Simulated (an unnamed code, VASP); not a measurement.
# Cross-check of Sr4CrW3O16 between VASP and the unnamed code

Aim: how closely do two programs agree when they are given the same cell, functional and k mesh? The cell is taken from a series of runs on this material, whose earlier steps may have relaxed, scaled, displaced or heated it; both programs get it as it stands.

Calculated with the unnamed code; plane waves, with VASP 6.6.1 beside it; electric field gradients at PBE and electric field gradients at PBE, DFT+U.

### Step 1. Set-up

The cell holds 24 atoms: 1 Cr, 3 W, 4 Sr and 16 O. Its edges and angles: a = 7.102 Å, b = 7.102 Å, c = 7.694 Å, α = 90.0°, β = 90.0°, γ = 65.6°. It derives from SrWO4. Nearest the centre at fractional (0.500, 0.500, 0.000): Cr1 at 0.00 Å, O12 at 1.73 Å, O18 at 1.73 Å, O23 at 1.73 Å, O13 at 1.73 Å, O22 at 3.18 Å, O19 at 3.18 Å, O10 at 3.18 Å. The cell carries charge −1.

### Step 2. The unnamed code: electric field gradients, PBE

The unnamed code runs on its default PAW (the set named soft_2) files.

Field gradients test the density near the nuclei, where the PAW reconstruction matters most.

File input.yaml:

```yaml
crystal:
  lattice:
    - [-2.72011217, 2.72011217, 5.96992558]
    - [2.72011217, -2.72011217, 5.96992558]
    - [5.44022434, 5.44022434, 0.0]
  atoms:
    - { symbol: Cr, position: [0.499738424, 0.4997400053, 0.0004800502], spin: 0.83 }
    - { symbol: W, position: [-1.04373e-05, 6.95654e-05, 0.5003766839] }
    - { symbol: W, position: [-0.0017252842, 0.5037161619, 0.2525997506] }
    - { symbol: W, position: [0.5037197306, -0.0015025786, 0.748223308] }
    - { symbol: Sr, position: [0.0020036589, 0.0020268574, 0.0004629426] }
    - { symbol: Sr, position: [0.498370837, 0.4985505769, 0.5005009698] }
    - { symbol: Sr, position: [0.4977551547, 0.0019083156, 0.2378771671] }
    - { symbol: Sr, position: [0.0018954473, 0.4977602774, 0.7629878174] }
    - { symbol: O, position: [0.1030220139, 0.2312220636, 0.2031867261] }
    - { symbol: O, position: [0.6116754888, 0.7316336784, 0.6894266232] }
    - { symbol: O, position: [0.8678833299, 0.9688038777, 0.3112599036] }
    - { symbol: O, position: [0.3769495676, 0.4685362587, 0.816092387] }
    - { symbol: O, position: [0.468721625, 0.3768533681, 0.1847564106] }
    - { symbol: O, position: [0.968790476, 0.8678965108, 0.6894997523] }
    - { symbol: O, position: [0.7314198282, 0.6118676015, 0.3114800765] }
    - { symbol: O, position: [0.2312693667, 0.103050436, 0.7977173031] }
    - { symbol: O, position: [0.270404323, 0.8974378737, 0.4499407883] }
    - { symbol: O, position: [0.7622072019, 0.3940043162, 0.9559885205] }
    - { symbol: O, position: [0.0186374802, 0.6402344468, 0.0635705971] }
    - { symbol: O, position: [0.536204275, 0.1315379195, 0.5590211597] }
    - { symbol: O, position: [0.1314853933, 0.5361542786, 0.441678343] }
    - { symbol: O, position: [0.6403003581, 0.0185877552, 0.937323491] }
    - { symbol: O, position: [0.393932171, 0.7621461429, 0.045038638] }
    - { symbol: O, position: [0.8973524553, 0.2704863358, 0.5508760454] }
magnetization:
  spin_polarized: true
  initial_magnetization: 1
  spin_locking: { lock_magnetization: hard }
total_charge: -1
kpoints:
  mp_grid: { grid: [2, 2, 2] }
scf:
  lower_state_search: "off"
  occupations: { method: fermi_dirac, width: 0.01 }
hamiltonian:
  xc: pbe
output:
  efg:
    contact_densities: true
    quadrupole_moments_barn: { Cr: -0.15, Sr: 0.305, O: -0.02558 }
  forces: true
  eigenstates:
    nscf_kmesh: { grid: [2, 2, 2] }
    top_band: c130
    magnetocrystalline_anisotropy:
      directions: [[1, 0, 0], [0, 1, 0], [0, 0, 1], [1, 1, 0], [1, 0, 1], [0, 1, 1]]
```

The run is started by

```bash
> dft run input.yaml --threads 2 --pin off --max-ram 5120MiB --backend cpu --events-out ev --progress --plain --runs-dir out
```

Numbers of over 12 decimals in the logs are rounded to 6 here.

The program printed:

```text
Sr, W: output.efg is read without spin–orbit coupling, which moves field gradients at and beside such atoms by some per cent and up to a factor of two; PAW files take it under magnetization.noncollinear and magnetization.spin_orbit
Engine: dft, aarch64-unknown-linux-gnu
Pseudopotentials: kind: paw
Pseudopotential: Cr, paw, valence charge 14, recommended cutoff 420 eV (normal), Cr.paw
Pseudopotential: W, paw, valence charge 14, recommended cutoff 420 eV (normal), W.paw
Pseudopotential: Sr, paw, valence charge 10, recommended cutoff 420 eV (normal), Sr.paw
Pseudopotential: O, paw, valence charge 6, recommended cutoff 420 eV (normal), O.paw
Functional definition: PBE
  parameter kappa = 0.804
  parameter beta = 0.066725
  exchange = pbe_x(kappa = kappa, mu = beta*pi^2/3)
  correlation = pbe_c(beta = beta)
Crystal: 24 atoms, lattice volume = 353.372 Å³
Basis set: ecut = 420 eV, 6875 PW (Γ), exchange–correlation on 96×96×108 points (8 copies of the dense FFT grid, shifted against one another)
Bands: 121, of which v1, the nominal top of the filled ones, is band 97 counted from 1 (96 counted from 0)
Symmetry: 1 space group operations
Space group: P1 (ITA 1), of the structure as read, at distance tolerance 7.1e-5 Å
Magnetic group: BNS 1.1 (UNI 1), of the structure as read, at distance tolerance 7.1e-5 Å
k-points: 8
Non-local potential: Cr, projectors of the file, l = 0: 3, l = 1: 2, l = 2: 3, l = 3: 1
Non-local potential: W, projectors of the file, l = 0: 3, l = 1: 2, l = 2: 2, l = 3: 1
Non-local potential: Sr, projectors of the file, l = 0: 3, l = 1: 2, l = 2: 2
Non-local potential: O, projectors of the file, l = 0: 2, l = 1: 2, l = 2: 1
PAW form: soft (Blöchl's): semilocal exchange-correlation on the pseudo side does not see the compensation charge
PAW one-centre angular grid: Cr, 590 points (default); XC on 64 Gauss nodes
PAW one-centre angular grid: W, 590 points (default); XC on 64 Gauss nodes
PAW one-centre angular grid: Sr, 110 points (default); XC on 64 Gauss nodes
PAW one-centre angular grid: O, 110 points (default); XC on 64 Gauss nodes
Initial density: superposition of atomic densities (chi_scale 0.1, normalization cell, long waves kept (reshape's long-wave potential 0.18 eV rms))
Starting moments: Σ|m| = 1 μB on 24 of 24 sites
Initial wavefunctions: pseudopotential atomic-orbital guess
Functional: x = pbe(κ = 0.804, μ = 0.219515), c = pbe(β = 0.066725)
SCF iter   1: F=—  HF=-57817.674048 eV  |F-HF|=—  |Δ(HF+E_count)|=         —  Δρ=4.70e-2 (↑4.70e-2 ↓4.70e-2)  dr2=6.27e1  dr2_m=1.41e-1  M=1.000 μB ∫|m|=1.090 μB  β_m=0.30  ethr=3.10e-3  ⟨swp⟩=8.2  Hψ=9933  notcnv=0  defer=90
preconditioner: auto → Kerker (q_TF=auto, 2.467 Å⁻¹)  [metal: Δε(μ)=0.021 eV  Ē_g=13.460 eV  σ=0.010 eV  W_gap=0.43  n_scr=84 (ndim 8)  ℏωp=24.4 eV  f_vac=0.000  D(μ)=10.35/eV (n_scr^D=70)]
spin=Collinear: Kerker preconditioning applied to the charge; magnetization (m = ρ↑ − ρ↓) channel mixes plain (no charge-response kernel on spin).
SCF iter   2: F=—  HF=-57810.052613 eV  |F-HF|=—  |Δ(HF+E_count)|=    7.62e0  Δρ=2.92e-2 (↑2.92e-2 ↓2.79e-2)  dr2=2.88e1  dr2_m=7.75e-2  M=1.000 μB ∫|m|=1.138 μB  β_m=0.43  ethr=3.10e-3  ⟨swp⟩=3.0  Hψ=3905  notcnv=0  defer=296
preconditioner: auto → Resta (q_TF=auto, 2.467 Å⁻¹)  ε∞=4.5  [insulator: Δε(μ)=0.035 eV  Ē_g=13.080 eV  σ=0.010 eV  W_gap=0.69  n_scr=84 (ndim 8)  ℏωp=24.4 eV  f_vac=0.000  D(μ)=4.67/eV (n_scr^D=20)  ε∞_Penn≈4.5]
spin=Collinear: Resta preconditioning applied to the charge; magnetization (m = ρ↑ − ρ↓) channel mixes plain (no charge-response kernel on spin).
SCF iter   3: F=—  HF=-57804.711518 eV  |F-HF|=—  |Δ(HF+E_count)|=    5.34e0  Δρ=2.56e-2 (↑2.56e-2 ↓2.55e-2)  dr2=1.33e1  dr2_m=1.97e-2  M=1.000 μB ∫|m|=1.100 μB  β_m=0.41  ethr=3.10e-3  ⟨swp⟩=4.5  Hψ=4908  notcnv=0  defer=261
SCF iter   4: F=—  HF=-57802.551220 eV  |F-HF|=—  |Δ(HF+E_count)|=    2.16e0  Δρ=9.28e-3 (↑9.28e-3 ↓8.92e-3)  dr2=1.97e0  dr2_m=2.10e-3  M=1.000 μB ∫|m|=1.154 μB  β_m=0.48  ethr=3.10e-3  ⟨swp⟩=3.9  Hψ=4508  notcnv=0  defer=267
SCF iter   5: F=—  HF=-57802.097946 eV  |F-HF|=—  |Δ(HF+E_count)|=   4.53e-1  Δρ=3.86e-3 (↑3.86e-3 ↓3.81e-3)  dr2=3.70e-1  dr2_m=8.18e-4  M=1.000 μB ∫|m|=1.163 μB  β_m=0.66  ethr=1.02e-3  ⟨swp⟩=4.3  Hψ=3818  notcnv=0  defer=263
SCF iter   6: F=—  HF=-57802.034685 eV  |F-HF|=—  |Δ(HF+E_count)|=   6.33e-2  Δρ=2.13e-3 (↑2.13e-3 ↓2.03e-3)  dr2=6.68e-2  dr2_m=3.72e-4  M=1.000 μB ∫|m|=1.165 μB  β_m=0.68  ethr=1.92e-4  ⟨swp⟩=4.2  Hψ=3122  notcnv=0  defer=259
SCF iter   7: F=—  HF=-57802.037324 eV  |F-HF|=—  |Δ(HF+E_count)|=   2.64e-3  Δρ=1.27e-3 (↑1.27e-3 ↓1.20e-3)  dr2=2.17e-2  dr2_m=4.51e-5  M=1.000 μB ∫|m|=1.164 μB  β_m=0.60  ethr=3.46e-5  ⟨swp⟩=3.4  Hψ=2902  notcnv=0  defer=261
[...]
electrostatic potential = -5510.179496 V   contact ρ = 401062.797864 e/Å³   contact ρ_s (e/Å³): all electrons +0.181603, valence +0.180682
  atom   7  Sr V_zz =    -3.254563   η = 0.2650   by run symmetry: allowed   C_q = -24.0020 MHz
            electrostatic potential = -5509.959086 V   contact ρ = 401062.556967 e/Å³   contact ρ_s (e/Å³): all electrons +0.048831, valence +0.048358
  atom   8  Sr V_zz =    -3.249699   η = 0.2656   by run symmetry: allowed   C_q = -23.9661 MHz
            electrostatic potential = -5509.956137 V   contact ρ = 401062.554585 e/Å³   contact ρ_s (e/Å³): all electrons +0.048428, valence +0.047958
  atom   9  O  V_zz =    +2.299904   η = 0.3484   by run symmetry: allowed   C_q = -1.4225 MHz
            electrostatic potential = -623.516809 V   contact ρ = 2158.234281 e/Å³   contact ρ_s (e/Å³): all electrons +0.001811, valence +0.001085
  atom  10  O  V_zz =    +2.207485   η = 0.6992   by run symmetry: allowed   C_q = -1.3654 MHz
            electrostatic potential = -623.626784 V   contact ρ = 2158.535162 e/Å³   contact ρ_s (e/Å³): all electrons +0.002521, valence +0.002476
  atom  11  O  V_zz =    +2.088663   η = 0.3895   by run symmetry: allowed   C_q = -1.2919 MHz
            electrostatic potential = -623.451802 V   contact ρ = 2158.398987 e/Å³   contact ρ_s (e/Å³): all electrons +0.001531, valence +0.001236
  atom  12  O  V_zz =    +4.332116   η = 0.8307   by run symmetry: allowed   C_q = -2.6795 MHz
            electrostatic potential = -624.432454 V   contact ρ = 2158.512164 e/Å³   contact ρ_s (e/Å³): all electrons -0.006530, valence +0.010997
  atom  13  O  V_zz =    +4.325337   η = 0.8311   by run symmetry: allowed   C_q = -2.6753 MHz
            electrostatic potential = -624.431960 V   contact ρ = 2158.516477 e/Å³   contact ρ_s (e/Å³): all electrons -0.006563, valence +0.011077
  atom  14  O  V_zz =    +2.091227   η = 0.3868   by run symmetry: allowed   C_q = -1.2935 MHz
            electrostatic potential = -623.451536 V   contact ρ = 2158.399144 e/Å³   contact ρ_s (e/Å³): all electrons +0.001528, valence +0.001234
  atom  15  O  V_zz =    +2.205874   η = 0.6967   by run symmetry: allowed   C_q = -1.3644 MHz
            electrostatic potential = -623.628137 V   contact ρ = 2158.534106 e/Å³   contact ρ_s (e/Å³): all electrons +0.002515, valence +0.002466
  atom  16  O  V_zz =    +2.297976   η = 0.3485   by run symmetry: allowed   C_q = -1.4213 MHz
            electrostatic potential = -623.515426 V   contact ρ = 2158.235233 e/Å³   contact ρ_s (e/Å³): all electrons +0.001826, valence +0.001112
  atom  17  O  V_zz =    +2.041077   η = 0.5242   by run symmetry: allowed   C_q = -1.2625 MHz
            electrostatic potential = -623.437043 V   contact ρ = 2158.460116 e/Å³   contact ρ_s (e/Å³): all electrons +0.002071, valence +0.001803
  atom  18  O  V_zz =    +4.599635   η = 0.7746   by run symmetry: allowed   C_q = -2.8450 MHz
            electrostatic potential = -624.465849 V   contact ρ = 2158.458494 e/Å³   contact ρ_s (e/Å³): all electrons -0.007176, valence +0.013639
  atom  19  O  V_zz =    +2.172748   η = 0.6260   by run symmetry: allowed   C_q = -1.3439 MHz
            electrostatic potential = -623.592996 V   contact ρ = 2158.415947 e/Å³   contact ρ_s (e/Å³): all electrons +0.002429, valence +0.001700
  atom  20  O  V_zz =    +2.238492   η = 0.5359   by run symmetry: allowed   C_q = -1.3846 MHz
            electrostatic potential = -623.549552 V   contact ρ = 2158.296768 e/Å³   contact ρ_s (e/Å³): all electrons +0.002483, valence +0.002284
  atom  21  O  V_zz =    +2.240881   η = 0.5370   by run symmetry: allowed   C_q = -1.3860 MHz
            electrostatic potential = -623.548790 V   contact ρ = 2158.297196 e/Å³   contact ρ_s (e/Å³): all electrons +0.002502, valence +0.002312
  atom  22  O  V_zz =    +2.175014   η = 0.6242   by run symmetry: allowed   C_q = -1.3453 MHz
            electrostatic potential = -623.593712 V   contact ρ = 2158.414942 e/Å³   contact ρ_s (e/Å³): all electrons +0.002419, valence +0.001689
  atom  23  O  V_zz =    +4.596169   η = 0.7752   by run symmetry: allowed   C_q = -2.8428 MHz
            electrostatic potential = -624.465857 V   contact ρ = 2158.460008 e/Å³   contact ρ_s (e/Å³): all electrons -0.007184, valence +0.013702
  atom  24  O  V_zz =    +2.043026   η = 0.5209   by run symmetry: allowed   C_q = -1.2637 MHz
            electrostatic potential = -623.436978 V   contact ρ = 2158.459123 e/Å³   contact ρ_s (e/Å³): all electrons +0.002072, valence +0.001805
--- Band table (eV; the first three rows and the last of 16) ---
  k-point 0 ↑: bands = [... 93 lower, 6.5783, 6.6399, 6.6519, 9.2166, 9.5065, 10.3887, 10.5448, 10.8189, ... 20 higher]
  k-point 1 ↑: bands = [... 93 lower, 6.4135, 6.6305, 6.6504, 9.2940, 9.5505, 10.4593, 10.6857, 10.7608, ... 20 higher]
  k-point 2 ↑: bands = [... 93 lower, 6.5051, 6.5778, 6.7247, 9.2866, 9.5039, 10.5001, 10.6575, 10.7470, ... 20 higher]
  k-point 7 ↓: bands = [... 93 lower, 6.6337, 6.6858, 6.7194, 9.9725, 10.5469, 10.6569, 10.7159, 10.8077, ... 20 higher]
```

Wall time 7.5 min (2 threads of Arm Neoverse V1, shared host); peak memory 1.6 GiB.

The column dr2 measures how far the density is from self-consistency, as an energy; F and HF (Harris–Foulkes) agree once it is small.

(Continued in part 2 of 4.)

[Lines on the potential files, build, host, timing and source positions are cut from VASP's logs without a mark.]

[Logs are printed without paths, hosts, clocks, repeated set-up lines and the standing remarks that a program may print on its own settings, such as how far it seeks lower states.]

[Hosts, paths, dates, database ids (printed as entryN), source tags and the programs' standing remarks are cut or masked in the printed files.]
